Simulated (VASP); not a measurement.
# LaNi2As2 (I4/mmm) in VASP: single point with PBEsol

Aim: the single point of LaNi2As2 with PBEsol.

Program: VASP 6.6.1. These are calculated values, not measurements. Logs are shortened: lines on timing, memory, paths and dates and some standing lists are left out, and cuts for length are marked.

### 1 The cell of the first run

Symmetry: I4/mmm, No. 139, tetragonal system. The conventional cell has a = 4.098 Å, b = 4.098 Å, c = 9.953 Å, α = 90.00°, β = 90.00°, γ = 90.00°. La (site symmetry 4/mmm) has 10 As at 3.19 to 3.64 Å and 8 Ni at 3.22 Å and 4 La at 4.10 Å within 4.2 Å. Within 3.3 Å of Ni (site symmetry -4m2) lie 4 As at 2.35 Å and 4 Ni at 2.90 Å and 4 La at 3.22 Å. As (site symmetry 4mm) has 4 Ni at 2.35 Å and 1 As at 2.68 Å and 4 La at 3.19 Å within 3.2 Å.

### 2 Single point, PBEsol

Input file INCAR:

```
ALGO = Fast
EDIFF = 1E-6
ENCUT = 520
GGA = PS
ISIF = 2
ISMEAR = 0
LASPH = T
LCHARG = T
LELF = T
LREAL = F
LVHAR = T
LWAVE = F
NBANDS = 28
NELM = 100
PREC = Accurate
SIGMA = 0.1
```

Input file KPOINTS:

```
k-points
0
Gamma
  12 12 12
```

Input file POSCAR:

```
LaNi2As2
1.0
   -2.0488462679      2.0488462679      4.9762923651
    2.0488462679     -2.0488462679      4.9762923651
    2.0488462679      2.0488462679     -4.9762923651
La Ni As
1 2 2
Direct
    0.0000000000      0.0000000000      0.0000000000
    0.2500000000      0.7500000000      0.5000000000
    0.7500000000      0.2500000000      0.5000000000
    0.6345352301      0.6345352301      0.0000000000
    0.3654647699      0.3654647699      0.0000000000
```

Potentials or basis: VASP PAW PBE potentials, release 64 (La, Ni, As).

Launch:

```sh
cat potpaw_PBE.64/La/POTCAR potpaw_PBE.64/Ni/POTCAR potpaw_PBE.64/As/POTCAR > POTCAR
mpirun -np 1 vasp_std > vasp.out
```

OUTCAR:

```text
EDIFF = 1E-6
   ENCUT = 520
   GGA = PS
   ISIF = 2
   ISMEAR = 0
   LASPH = T
   LREAL = F
   NELM = 100
   PREC = Accurate

 ion  position               nearest neighbor table
   1  0.000  0.000  0.000-   4 3.19   4 3.19   4 3.19   5 3.19   4 3.19   5 3.19   5 3.19   5 3.19
                             2 3.22   3 3.22   3 3.22   2 3.22   3 3.22   2 3.22   2 3.22   3 3.22
   2  0.250  0.750  0.500-   5 2.35   4 2.35   5 2.35   4 2.35   3 2.90   3 2.90   3 2.90   3 2.90
                             1 3.22   1 3.22   1 3.22   1 3.22
   3  0.750  0.250  0.500-   5 2.35   4 2.35   5 2.35   4 2.35   2 2.90   2 2.90   2 2.90   2 2.90
                             1 3.22   1 3.22   1 3.22   1 3.22
   4  0.635  0.635  0.000-   2 2.35   3 2.35   2 2.35   3 2.35   5 2.68   1 3.19   1 3.19   1 3.19
                             1 3.19
   5  0.365  0.365  0.000-   2 2.35   3 2.35   2 2.35   3 2.35   4 2.68   1 3.19   1 3.19   1 3.19
                             1 3.19

  LATTYP: Found a body centered tetragonal cell.
 ALAT       =     4.0976925358
 C/A-ratio  =     2.4288266246

  Lattice vectors:

 A1 = (  -2.0488462679,   2.0488462679,   4.9762923651)
 A2 = (   2.0488462679,  -2.0488462679,   4.9762923651)
 A3 = (   2.0488462679,   2.0488462679,  -4.9762923651)

Analysis of symmetry for initial positions (statically):
=====================================================================
 Subroutine PRICEL returns:
 Original cell was already a primitive cell.

 Routine SETGRP: Setting up the symmetry group for a
 body centered tetragonal supercell.

 Subroutine GETGRP returns: Found 16 space group operations
 (whereof 16 operations were pure point group operations)
 out of a pool of 16 trial point group operations.

The static configuration has the point symmetry D_4h.

Analysis of symmetry for dynamics (positions and initial velocities):
=====================================================================
 Subroutine PRICEL returns:
 Original cell was already a primitive cell.

 Routine SETGRP: Setting up the symmetry group for a
 body centered tetragonal supercell.

 Subroutine GETGRP returns: Found 16 space group operations
 (whereof 16 operations were pure point group operations)
 out of a pool of 16 trial point group operations.

The dynamic configuration has the point symmetry D_4h.

 Subroutine INISYM returns: Found 16 space group operations
 (whereof 16 operations are pure point group operations),
 and found     1 'primitive' translations

----------------------------------------------------------------------------------------

                                     Primitive cell

  volume of cell :      83.5573

  direct lattice vectors                    reciprocal lattice vectors
    -2.048846268  2.048846268  4.976292365     0.000000000  0.244039784  0.100476412
     2.048846268 -2.048846268  4.976292365     0.244039784  0.000000000  0.100476412
     2.048846268  2.048846268 -4.976292365     0.244039784  0.244039784  0.000000000

  length of vectors
     5.758387601  5.758387601  5.758387601     0.263914617  0.263914617  0.345124372

  position of ions in fractional coordinates (direct lattice)
     0.000000000  0.000000000  0.000000000
     0.250000000  0.750000000  0.500000000
     0.750000000  0.250000000  0.500000000
     0.634535230  0.634535230  0.000000000
     0.365464770  0.365464770  0.000000000

  ion indices of the primitive-cell ions
   primitive index   ion index
                 1           1
                 2           2
                 3           3
                 4           4
                 5           5

----------------------------------------------------------------------------------------

 KPOINTS: k-points

Automatic generation of k-mesh.
 Grid dimensions read from file:
 generate k-points for:   12   12   12

 Generating k-lattice:

  Cartesian coordinates                     Fractional coordinates (reciprocal lattice)
     0.000000000  0.020336649  0.008373034     0.083333333  0.000000000  0.000000000
     0.020336649  0.000000000  0.008373034     0.000000000  0.083333333  0.000000000
     0.020336649  0.020336649  0.000000000     0.000000000  0.000000000  0.083333333

  Length of vectors
     0.021992885  0.021992885  0.028760364

  Shift w.r.t. Gamma in fractional coordinates (k-lattice)
     0.000000000  0.000000000  0.000000000

 Subroutine IBZKPT returns following result:
 ===========================================

 Found    163 irreducible k-points:

 Following reciprocal coordinates:
            Coordinates               Weight
  0.000000  0.000000  0.000000      1.000000
  0.083333 -0.000000  0.000000      8.000000
  0.166667 -0.000000  0.000000      8.000000
  0.250000 -0.000000  0.000000      8.000000
  0.333333 -0.000000  0.000000      8.000000
  0.416667 -0.000000  0.000000      8.000000
[... 16 lines left out ...]
  0.500000  0.166667  0.000000     16.000000
 -0.416667  0.166667 -0.000000     16.000000
 [... further k-points ...]
   k-points           NKPTS =    163   k-points in BZ     NKDIM =    163   number of bands    NBANDS=     28
   number of dos      NEDOS =    301   number of ions     NIONS =      5
   total plane-waves  NPLWV = 110592
   dimension x,y,z NGX =    48 NGY =   48 NGZ =   48
   dimension x,y,z NGXF=    96 NGYF=   96 NGZF=   96
   ions per type =               1   2   2
   NGX,Y,Z   is equivalent  to a cutoff of  13.86, 13.86, 13.86 a.u.
   NGXF,Y,Z  is equivalent  to a cutoff of  27.72, 27.72, 27.72 a.u.
 SYSTEM =  unknown system
   PREC   = accura    normal or accurate (medium, high low for compatibility)
   ISTART =      0    job   : 0-new  1-cont  2-samecut
   ICHARG =      2    charge: 1-file 2-atom 10-const
   ISPIN  =      1    spin polarized calculation?
   LNONCOLLINEAR =      F non collinear calculations
   LSORBIT =      F    spin-orbit coupling
   LASPH  =      T    aspherical Exc in radial PAW
   ENCUT  =  520.0 eV  38.22 Ry    6.18 a.u.  10.71 10.71 10.71*2*pi/ulx,y,z
   NELM   =    100;   NELMIN=  2; NELMDL= -5     # of ELM steps
   EDIFF  = 0.1E-05   stopping-criterion for ELM
   LREAL  =      F    real-space projection
   EDIFFG = 0.1E-04   stopping-criterion for IOM
   NSW    =      0    number of steps for IOM
   IBRION =     -1    ionic relax: 0-MD 1-quasi-New 2-CG
   NFREE  =      0    steps in history (QN), initial steepest desc. (CG)
   ISIF   =      2    stress and relaxation
   ISYM   =      2    0-nonsym 1-usesym 2-fastsym
   POTIM  = 0.5000    time-step for ionic-motion
   TEBEG  =    0.0;   TEEND  =   0.0 temperature during run
   PSTRESS=    0.0 pullay stress
   NELECT =      41.0000    total number of electrons
   NUPDOWN=      -1.0000    fix difference up-down
   EMIN   =  10.00;   EMAX   =-10.00  energy-range for DOS
   EFERMI =   0.00;   METHOD = LEGACY
   ISMEAR =     0;   SIGMA  =   0.10  broadening in eV -4-tet -1-fermi 0-gaus
   EFERMI_NEDOS =   21; number of points for ismear=-14 and -15
   IALGO  =     68    algorithm
   IMIX   =      4    mixing-type and parameters
     AMIX     =   0.40;   BMIX     =  1.00
     AMIX_MAG =   1.60;   BMIX_MAG =  1.00
  volume/ion in A,a.u.               =      16.71       112.77
  Fermi-wavevector in a.u.,A,eV,Ry     =   1.291243  2.440095 22.685102  1.667308
  Thomas-Fermi vector in A             =   2.423025
   LORBIT       =      0    0 simple, 1 ext, 2 COOP (PROOUT), +10 PAW based schemes
   GGA     = PS    functional components
   LHFCALC =     F    Hartree Fock is set to
   AEXX    =    0.0000 exact exchange contribution
   IVDW    =     0    specifies the selected vdW correction
   LEPSILON=     F    determine dielectric tensor
   LRPA    =     F    only Hartree local field effects (RPA)
 non-spin polarized calculation
 RMM-DIIS sequential band-by-band and
 Gauss-broadening in eV      SIGMA  =   0.10
  energy-cutoff  :      520.00
  volume of cell :       83.56
 maximum number of plane-waves:      2277
 NGX is ok and might be reduce to    48
   NGX = 21   NGY = 21   NGZ = 21

 number of electron      40.9999994 magnetization

 Free energy of the ion-electron system (eV)
  ---------------------------------------------------
  ext. energy  EPLUGINS =         0.00000000
  ---------------------------------------------------
  free energy    TOTEN  =       -32.28038223 eV

  energy without entropy =      -32.27144585  energy(sigma->0) =      -32.27591404

 E-fermi :   9.2201     XC(G=0): -11.6797

 val. band max:        9.2072965476   @ k =  -0.2500   0.4167   0.2500
 cond. band min:       9.2229457081   @ k =  -0.3333  -0.4167   0.3333
 fundamental gap:      0.0156491605
 Fermi energy:         9.2200896942

 k-point     1 :       0.0000    0.0000    0.0000
  band No.  band energies     occupation
      1     -23.1549      2.00000
      2      -7.0879      2.00000
      3      -6.8569      2.00000
      4      -6.8569      2.00000
      5      -4.2158      2.00000
      6      -1.2115      2.00000
[... 20 lines left out ...]
     27      11.8283      0.00000
     28      12.2500      0.00000

 k-point     2 :       0.0833   -0.0000    0.0000
  band No.  band energies     occupation
      1     -23.1528      2.00000
      2      -7.0867      2.00000
      3      -6.9198      2.00000
      4      -6.8521      2.00000
      5      -4.1146      2.00000
      6      -1.2606      2.00000
[... 20 lines left out ...]
     27      11.8268      0.00000
     28      12.0037      0.00000

 k-point     3 :       0.1667   -0.0000    0.0000
  band No.  band energies     occupation
      1     -23.1471      2.00000
      2      -7.1041      2.00000
      3      -7.0539      2.00000
      4      -6.8390      2.00000
      5      -3.8466      2.00000
      6      -1.3947      2.00000
[... 20 lines left out ...]
     27      11.8371      0.00000
     28      11.9912      0.00000

 k-point     4 :       0.2500   -0.0000    0.0000
  band No.  band energies     occupation
      1     -23.1392      2.00000
      2      -7.2740      2.00000
      3      -7.0616      2.00000
      4      -6.8209      2.00000
      5      -3.4846      2.00000
      6      -1.5837      2.00000
[... 578 lines left out ...]
     27      11.7863      0.00000
     28      11.8066      0.00000

 k-point    23 :       0.5000    0.1667    0.0000
  band No.  band energies     occupation
      1     -23.1167      2.00000
      2      -7.5138      2.00000
      3      -7.0154      2.00000
      4      -6.9100      2.00000
      5      -2.7256      2.00000
      6      -1.9791      2.00000
[... 20 lines left out ...]
     27      11.7830      0.00000
     28      11.8161      0.00000

 k-point    24 :      -0.4167    0.1667   -0.0000
  band No.  band energies     occupation
      1     -23.1189      2.00000
      2      -7.4802      2.00000
      3      -7.0090      2.00000
      4      -6.9178      2.00000
      5      -2.8905      2.00000
      6      -1.8193      2.00000
[... 20 lines left out ...]
     27      11.7749      0.00000
     28      11.7996      0.00000

 [... further k-points ...]
[... 5 lines left out ...]
  --------------------------------------------------------------------------------------
  -------------------------------------------------------------------------------------
  Total        0.1574556      0.1574556      0.0971032      0.0000000      0.0000000      0.0000000
  in kB        3.0191455      3.0191455      1.8619140      0.0000000      0.0000000      0.0000000
  external PRESSURE =       2.6334017 kB  Pullay stress =       0.0000000 kB

 VOLUME and BASIS-vectors are now :
 -----------------------------------------------------------------------------
  energy-cutoff  :      520.00
  volume of cell :       83.56
      direct lattice vectors                 reciprocal lattice vectors
    -2.048846268  2.048846268  4.976292365     0.000000000  0.244039784  0.100476412
     2.048846268 -2.048846268  4.976292365     0.244039784  0.000000000  0.100476412
     2.048846268  2.048846268 -4.976292365     0.244039784  0.244039784  0.000000000

 POSITION                                       TOTAL-FORCE (eV/Angst)
 -----------------------------------------------------------------------------------
      0.00000      0.00000      0.00000         0.000000      0.000000      0.000000
      2.04885      0.00000      2.48815         0.000000      0.000000      0.000000
      0.00000      2.04885      2.48815         0.000000      0.000000      0.000000
      0.00000      0.00000      6.31527        -0.000000     -0.000000     -0.028030
      0.00000      0.00000      3.63732        -0.000000     -0.000000      0.028030
 -----------------------------------------------------------------------------------
    total drift:                                0.000000     -0.000000      0.000000

  FREE ENERGIE OF THE ION-ELECTRON SYSTEM (eV)
  ---------------------------------------------------
  free  energy   TOTEN  =       -32.2803822319 eV

  energy  without entropy=      -32.2714458550  energy(sigma->0) =      -32.27591404
```

It took 52 min on 1 thread of Intel Xeon Platinum 8259CL at 2.50GHz (Skylake/Cascade Lake), shared host; peak memory 0.68 GiB.

What came out:

| Item | Value |
| --- | --- |
| Free energy | -32.2804 eV |
| Pressure | 0.3 GPa |
| Largest force | 0.028 eV/Å |
| Band gap on the k mesh | zero (an odd number of electrons rules out a gap without spin polarisation) |

Forces in eV/Å, atoms in the order of the input:
```
La   0.000  0.000  0.000
Ni   0.000  0.000  0.000
Ni   0.000  0.000  0.000
As   0.000  0.000 -0.028
As   0.000  0.000  0.028
```

Stress tensor (GPa, compression positive):
```
0.30 0.00 0.00
0.00 0.30 0.00
0.00 0.00 0.19
```

Caveat: the PAW data sets were made with another functional, which shifts forces and pressure a little; spin-orbit coupling is left out, which moves the levels of the heavy elements.
